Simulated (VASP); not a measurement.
# Si (I4/mmm) in VASP: a series of runs

One crystal, Si, is run at these levels: LDA; tasks: single point.

Program: VASP 6.6.1. These are calculated values, not measurements. Logs are shortened: lines on timing, memory, paths and dates and some standing lists are left out, and cuts for length are marked.

## 1. The cell of the first run

Symmetry: I4/mmm, No. 139, tetragonal system. The conventional cell has a = 3.222 Å, b = 3.222 Å, c = 2.570 Å, α = 90.00°, β = 90.00°, γ = 90.00°. Si (site symmetry 4/mmm) has 10 Si at 2.57 to 2.62 Å as nearest neighbours.

This isn't the form of Si at room conditions, which is diamond.

## 2. Single point, LDA (strain -0.015 along x and y, -0.015 along z, atoms carried along)

Contents of INCAR:

```
  ALGO = Normal
  EDIFF = 1E-6
  ENCUT = 520
  GGA = CA
  ISIF = 2
  ISMEAR = 0
  LASPH = T
  LCHARG = T
  LELF = T
  LREAL = F
  LVHAR = T
  LWAVE = F
  NBANDS = 8
  NELM = 60
  PREC = Accurate
  SIGMA = 0.15
```

Contents of KPOINTS:

```
k-points
0
Gamma
  28 28 28
```

Contents of POSCAR:

```
Si
1.0
   -1.6111279968      1.6111279968      1.2852401055
    1.6111279968     -1.6111279968      1.2852401055
    1.6111279968      1.6111279968     -1.2852401055
Si
1
Direct
    0.0000000000      0.0000000000      0.0000000000
```

Potentials or basis: VASP PAW LDA potentials, release 64 (Si).

The run is started by

```console
$ cat potpaw_LDA.64/Si/POTCAR > POTCAR
$ mpirun -np 1 vasp_std > vasp.out
```

OUTCAR:

```text
EDIFF = 1E-6
   ENCUT = 520
   GGA = CA
   ISIF = 2
   ISMEAR = 0
   LASPH = T
   LREAL = F
   NELM = 60
   PREC = Accurate

 ion  position               nearest neighbor table
   1  0.000  0.000  0.000-

  LATTYP: Found a body centered tetragonal cell.
 ALAT       =     3.2222559936
 C/A-ratio  =     0.7977268771

  Lattice vectors:

 A1 = (  -1.6111279968,   1.6111279968,   1.2852401055)
 A2 = (   1.6111279968,  -1.6111279968,   1.2852401055)
 A3 = (   1.6111279968,   1.6111279968,  -1.2852401055)

Analysis of symmetry for initial positions (statically):
=====================================================================
 Subroutine PRICEL returns:
 Original cell was already a primitive cell.

 Routine SETGRP: Setting up the symmetry group for a
 body centered tetragonal supercell.

 Subroutine GETGRP returns: Found 16 space group operations
 (whereof 16 operations were pure point group operations)
 out of a pool of 16 trial point group operations.

The static configuration has the point symmetry D_4h.

Analysis of symmetry for dynamics (positions and initial velocities):
=====================================================================
 Subroutine PRICEL returns:
 Original cell was already a primitive cell.

 Routine SETGRP: Setting up the symmetry group for a
 body centered tetragonal supercell.

 Subroutine GETGRP returns: Found 16 space group operations
 (whereof 16 operations were pure point group operations)
 out of a pool of 16 trial point group operations.

The dynamic configuration has the point symmetry D_4h.

 Subroutine INISYM returns: Found 16 space group operations
 (whereof 16 operations are pure point group operations),
 and found     1 'primitive' translations

----------------------------------------------------------------------------------------

                                     Primitive cell

  volume of cell :      13.3446

  direct lattice vectors                    reciprocal lattice vectors
    -1.611127997  1.611127997  1.285240106     0.000000000  0.310341575  0.389032367
     1.611127997 -1.611127997  1.285240106     0.310341575  0.000000000  0.389032367
     1.611127997  1.611127997 -1.285240106     0.310341575  0.310341575  0.000000000

  length of vectors
     2.615971898  2.615971898  2.615971898     0.497652565  0.497652565  0.438889264

  position of ions in fractional coordinates (direct lattice)
     0.000000000  0.000000000  0.000000000

  ion indices of the primitive-cell ions
[... 77 lines left out ...]
   NSW    =      0    number of steps for IOM
   IBRION =     -1    ionic relax: 0-MD 1-quasi-New 2-CG
   NFREE  =      0    steps in history (QN), initial steepest desc. (CG)
   ISIF   =      2    stress and relaxation
   ISYM   =      2    0-nonsym 1-usesym 2-fastsym
   POTIM  = 0.5000    time-step for ionic-motion
   TEBEG  =    0.0;   TEEND  =   0.0 temperature during run
   PSTRESS=    0.0 pullay stress
   NELECT =       4.0000    total number of electrons
   NUPDOWN=      -1.0000    fix difference up-down
   EMIN   =  10.00;   EMAX   =-10.00  energy-range for DOS
   EFERMI =   0.00;   METHOD = LEGACY
   ISMEAR =     0;   SIGMA  =   0.15  broadening in eV -4-tet -1-fermi 0-gaus
   EFERMI_NEDOS =   21; number of points for ismear=-14 and -15
   IALGO  =     38    algorithm
   IMIX   =      4    mixing-type and parameters
     AMIX     =   0.40;   BMIX     =  1.00
     AMIX_MAG =   1.60;   BMIX_MAG =  1.00
  volume/ion in A,a.u.               =      13.34        90.05
  Fermi-wavevector in a.u.,A,eV,Ry     =   1.095620  2.070422 16.332212  1.200384
  Thomas-Fermi vector in A             =   2.231947
   LORBIT       =      0    0 simple, 1 ext, 2 COOP (PROOUT), +10 PAW based schemes
   GGA     = CA    functional components
   LHFCALC =     F    Hartree Fock is set to
   AEXX    =    0.0000 exact exchange contribution
   IVDW    =     0    specifies the selected vdW correction
   LEPSILON=     F    determine dielectric tensor
   LRPA    =     F    only Hartree local field effects (RPA)
 non-spin polarized calculation
 Gauss-broadening in eV      SIGMA  =   0.15
  energy-cutoff  :      520.00
  volume of cell :       13.34
 maximum number of plane-waves:       376
   NGX =  9   NGY =  9   NGZ =  9

 number of electron       4.0000000 magnetization

 Free energy of the ion-electron system (eV)
  ---------------------------------------------------
  ext. energy  EPLUGINS =         0.00000000
  ---------------------------------------------------
  free energy    TOTEN  =        -5.55639742 eV

  energy without entropy =       -5.55167011  energy(sigma->0) =       -5.55403377

 E-fermi :  11.1915     XC(G=0): -11.5812

 val. band max:       11.1910350087   @ k =  -0.3929  -0.4286   0.3929
 cond. band min:      11.1929369238   @ k =  -0.1786   0.3929   0.0357
 fundamental gap:      0.0019019151
 Fermi energy:        11.1915257452

 k-point     1 :       0.0000    0.0000    0.0000
  band No.  band energies     occupation
      1      -3.9471      2.00000
      2      20.6374      0.00000
      3      21.4677      0.00000
      4      21.4677      0.00000
      5      24.1042      0.00000
      6      25.8918      0.00000
      7      26.9743      0.00000
      8      26.9743      0.00000
[... 243 lines left out ...]
 k-point    24 :       0.3214    0.0357    0.0000
  band No.  band energies     occupation
      1       0.2659      2.00000
      2      10.9830      1.95074
      3      16.4776      0.00000
      4      17.7513      0.00000
      5      19.2557      0.00000
      6      21.8322      0.00000
      7      28.4135      0.00000
      8      32.7353      0.00000

 [... further k-points ...]

------------------------ aborting loop because EDIFF is reached ----------------------------------------

  FORCE on cell =-STRESS in cart. coord.  units (eV):
  Direction    XX          YY          ZZ          XY          YZ          ZX
  --------------------------------------------------------------------------------------
  -------------------------------------------------------------------------------------
  Total        0.3910006      0.3910006      0.4479263      0.0000000      0.0000000      0.0000000
  in kB       46.9443887     46.9443887     53.7790043      0.0000000      0.0000000      0.0000000
  external PRESSURE =      49.2225939 kB  Pullay stress =       0.0000000 kB

 VOLUME and BASIS-vectors are now :
 -----------------------------------------------------------------------------
  energy-cutoff  :      520.00
  volume of cell :       13.34
      direct lattice vectors                 reciprocal lattice vectors
    -1.611127997  1.611127997  1.285240106     0.000000000  0.310341575  0.389032367
     1.611127997 -1.611127997  1.285240106     0.310341575  0.000000000  0.389032367
     1.611127997  1.611127997 -1.285240106     0.310341575  0.310341575  0.000000000

 POSITION                                       TOTAL-FORCE (eV/Angst)
 -----------------------------------------------------------------------------------
      0.00000      0.00000      0.00000        -0.000000      0.000000      0.000000
 -----------------------------------------------------------------------------------
    total drift:                                0.000000      0.000000      0.000000

  FREE ENERGIE OF THE ION-ELECTRON SYSTEM (eV)
  ---------------------------------------------------
  free  energy   TOTEN  =        -5.5563974155 eV

  energy  without entropy=       -5.5516701146  energy(sigma->0) =       -5.55403377
```

stdout:

```text
POSCAR found type information on POSCAR Si
 POSCAR found :  1 types and       1 ions
 scaLAPACK will be used
 LDA part: xc-table for (Slater(with rela. corr.)+CA(PZ))
 , standard interpolation
 POSCAR, INCAR and KPOINTS ok, starting setup
 FFT: planning ... GRIDC
 FFT: planning ... GRID_SOFT
 FFT: planning ... GRID
 WAVECAR not read
 entering main loop
```

It took 42 s on 1 thread of Intel Xeon 6975P-C (Granite Rapids), shared host; peak memory 0.24 GiB.

What came out:

```yaml
Free_energy: -5.5564 eV
Pressure: 4.9 GPa
Band_gap_on_the_k_mesh: none (metal or under the smearing width)
```

## 3. Single point, LDA (strain -0.030 along x and y, +0.030 along z, atoms carried along)

Contents of INCAR:

```
PREC = Accurate ; ENCUT = 520
EDIFF = 1E-6 ; ISMEAR = 0
SIGMA = 0.15 ; LREAL = False
LASPH = True ; NELM = 100
ALGO = Normal ; ISIF = 2
LWAVE = False ; LCHARG = False
NBANDS = 8
```

Contents of KPOINTS:

```
regular mesh
0
Gamma
  28 28 28
```

Contents of POSCAR:

```
Si
1.0
   -1.5865930527      1.5865930527      1.3439566585
    1.5865930527     -1.5865930527      1.3439566585
    1.5865930527      1.5865930527     -1.3439566585
Si
1
Direct
    0.0000000000      0.0000000000      0.0000000000
```

Potentials or basis: VASP PAW LDA potentials, release 64 (Si).

The run is started by

```console
$ cat potpaw_LDA.64/Si/POTCAR > POTCAR
$ mpirun -np 1 vasp_std > vasp.out
```

OUTCAR:

```text
PREC = Accurate
   ENCUT = 520
   EDIFF = 1E-6
   ISMEAR = 0
   LREAL = False
   LASPH = True
   NELM = 100
   ISIF = 2

 ion  position               nearest neighbor table
   1  0.000  0.000  0.000-

  LATTYP: Found a body centered tetragonal cell.
 ALAT       =     3.1731861054
 C/A-ratio  =     0.8470708076

  Lattice vectors:

 A1 = (  -1.5865930527,   1.5865930527,   1.3439566585)
 A2 = (   1.5865930527,  -1.5865930527,   1.3439566585)
 A3 = (   1.5865930527,   1.5865930527,  -1.3439566585)

Analysis of symmetry for initial positions (statically):
=====================================================================
 Subroutine PRICEL returns:
 Original cell was already a primitive cell.

 Routine SETGRP: Setting up the symmetry group for a
 body centered tetragonal supercell.

 Subroutine GETGRP returns: Found 16 space group operations
 (whereof 16 operations were pure point group operations)
 out of a pool of 16 trial point group operations.

The static configuration has the point symmetry D_4h.

Analysis of symmetry for dynamics (positions and initial velocities):
=====================================================================
 Subroutine PRICEL returns:
 Original cell was already a primitive cell.

 Routine SETGRP: Setting up the symmetry group for a
 body centered tetragonal supercell.

 Subroutine GETGRP returns: Found 16 space group operations
 (whereof 16 operations were pure point group operations)
 out of a pool of 16 trial point group operations.

The dynamic configuration has the point symmetry D_4h.

 Subroutine INISYM returns: Found 16 space group operations
 (whereof 16 operations are pure point group operations),
 and found     1 'primitive' translations

----------------------------------------------------------------------------------------

                                     Primitive cell

[... 110 lines left out ...]
  Fermi-wavevector in a.u.,A,eV,Ry     =   1.090526  2.060795 16.180689  1.189247
  Thomas-Fermi vector in A             =   2.226752
   LORBIT       =      0    0 simple, 1 ext, 2 COOP (PROOUT), +10 PAW based schemes
   GGA     = CA    functional components
   LHFCALC =     F    Hartree Fock is set to
   AEXX    =    0.0000 exact exchange contribution
   IVDW    =     0    specifies the selected vdW correction
   LEPSILON=     F    determine dielectric tensor
   LRPA    =     F    only Hartree local field effects (RPA)
 non-spin polarized calculation
 Gauss-broadening in eV      SIGMA  =   0.15
  energy-cutoff  :      520.00
  volume of cell :       13.53
 maximum number of plane-waves:       378
   NGX =  9   NGY =  9   NGZ =  9

 number of electron       4.0000000 magnetization

 Free energy of the ion-electron system (eV)
  ---------------------------------------------------
  ext. energy  EPLUGINS =         0.00000000
  ---------------------------------------------------
  free energy    TOTEN  =        -5.55670360 eV

  energy without entropy =       -5.55215968  energy(sigma->0) =       -5.55443164

 E-fermi :  10.9827     XC(G=0): -11.5308

 val. band max:       10.9823772762   @ k =  -0.3214  -0.4643   0.0714
 cond. band min:      10.9855425755   @ k =   0.3929   0.2143   0.1786
 fundamental gap:      0.0031652993
 Fermi energy:        10.9826669446

 k-point     1 :       0.0000    0.0000    0.0000
  band No.  band energies     occupation
      1      -3.9887      2.00000
      2      21.2398      0.00000
      3      21.9007      0.00000
      4      21.9007      0.00000
      5      24.6150      0.00000
      6      24.8391      0.00000
      7      25.7007      0.00000
      8      25.7007      0.00000
[... 243 lines left out ...]
 k-point    24 :       0.3214    0.0357   -0.0000
  band No.  band energies     occupation
      1       0.0395      2.00000
      2      10.4169      2.00000
      3      16.5339      0.00000
      4      17.6639      0.00000
      5      19.4574      0.00000
      6      21.5969      0.00000
      7      28.2662      0.00000
      8      33.0512      0.00000

 [... further k-points ...]

------------------------ aborting loop because EDIFF is reached ----------------------------------------

  FORCE on cell =-STRESS in cart. coord.  units (eV):
  Direction    XX          YY          ZZ          XY          YZ          ZX
  --------------------------------------------------------------------------------------
  -------------------------------------------------------------------------------------
  Total        0.3595368      0.3595368      0.1126089      0.0000000      0.0000000      0.0000000
  in kB       42.5674500     42.5674500     13.3323544      0.0000000      0.0000000      0.0000000
  external PRESSURE =      32.8224181 kB  Pullay stress =       0.0000000 kB

 VOLUME and BASIS-vectors are now :
 -----------------------------------------------------------------------------
  energy-cutoff  :      520.00
  volume of cell :       13.53
      direct lattice vectors                 reciprocal lattice vectors
    -1.586593053  1.586593053  1.343956659     0.000000000  0.315140671  0.372035807
     1.586593053 -1.586593053  1.343956659     0.315140671  0.000000000  0.372035807
     1.586593053  1.586593053 -1.343956659     0.315140671  0.315140671  0.000000000

 POSITION                                       TOTAL-FORCE (eV/Angst)
 -----------------------------------------------------------------------------------
      0.00000      0.00000      0.00000         0.000000      0.000000     -0.000000
 -----------------------------------------------------------------------------------
    total drift:                                0.000000      0.000000     -0.000000

  FREE ENERGIE OF THE ION-ELECTRON SYSTEM (eV)
  ---------------------------------------------------
  free  energy   TOTEN  =        -5.5567035975 eV

  energy  without entropy=       -5.5521596771  energy(sigma->0) =       -5.55443164
```

OSZICAR:

```text
N       E                     dE             d eps       ncg     rms          rms(c)
DAV:   1    -0.298560642566E+01   -0.29856E+01   -0.18497E+03 28632   0.385E+02
DAV:   2    -0.556389445253E+01   -0.25783E+01   -0.24557E+01 39144   0.310E+01
DAV:   3    -0.557907513571E+01   -0.15181E-01   -0.15154E-01 29384   0.248E+00
DAV:   4    -0.557908995766E+01   -0.14822E-04   -0.14823E-04 43272   0.840E-02
DAV:   5    -0.557908996019E+01   -0.25278E-08   -0.27791E-08 29752   0.676E-04    0.316E+00
DAV:   6    -0.556467596192E+01    0.14414E-01   -0.42991E-03 30184   0.282E-01    0.176E+00
DAV:   7    -0.555674984716E+01    0.79261E-02   -0.79503E-03 30544   0.384E-01    0.125E-01
DAV:   8    -0.555670355704E+01    0.46290E-04   -0.25241E-05 38656   0.403E-02    0.190E-02
DAV:   9    -0.555670359753E+01   -0.40489E-07   -0.11994E-07 32936   0.251E-03
   1 F= -.55567036E+01 E0= -.55544316E+01  d E =-.454392E-02
```

Run time: 41 s. Hardware: 1 thread of Intel Xeon 6975P-C (Granite Rapids), shared host; peak memory 0.24 GiB.

Results:

```
Free energy            : -5.5567 eV
Pressure               : 3.3 GPa
Band gap on the k mesh : none (metal or under the smearing width)
```

## 4. Single point, LDA (strain +0.000 along x and y, -0.030 along z, atoms carried along)

Contents of INCAR:

```
  PREC = Accurate
  ENCUT = 520
  EDIFF = 1E-6
  ISMEAR = 0
  SIGMA = 0.15
  LREAL = False
  LASPH = True
  NELM = 100
  ALGO = Normal
  ISIF = 2
  LWAVE = False
  LCHARG = True
  LELF = True
  LVHAR = True
  NBANDS = 8
```

KPOINTS is that of step 3.

Contents of POSCAR:

```
Si
1.0
   -1.6356629409      1.6356629409      1.2656679211
    1.6356629409     -1.6356629409      1.2656679211
    1.6356629409      1.6356629409     -1.2656679211
Si
1
Direct
    0.0000000000      0.0000000000      0.0000000000
```

The run is started by

```console
$ cat potpaw_LDA.64/Si/POTCAR > POTCAR
$ mpirun -np 1 vasp_std > vasp.out
```

Wall time 42 s (1 thread of Intel Xeon 6975P-C (Granite Rapids), shared host); peak memory 0.24 GiB.

The run converged. Its results:

```yaml
Free_energy: -5.5590 eV
Pressure: 3.5 GPa
Band_gap_on_the_k_mesh: none (metal or under the smearing width)
```

Stress tensor (GPa, compression positive):
```
2.62 0.00 0.00
0.00 2.62 0.00
0.00 0.00 5.22
```

Levels at points of the mesh, in eV from the Fermi level:
```tsv
k point	band 1	band 2	band 3	band 4	band 5	band 6	band 7
(0.00, 0.00, 0.00)	-15.00	9.02	9.70	9.70	12.35	14.96	16.25
(0.50, 0.00, 0.00)	-6.49	-5.81	4.85	6.13	6.38	9.40	18.53
(0.50, 0.50, 0.00)	-8.97	-7.69	10.31	12.09	12.35	12.73	16.76
(0.50, 0.50, 0.50)	-2.82	-2.82	-2.13	0.90	5.62	7.90	25.85
```

(Continued in part 2 of 2.)
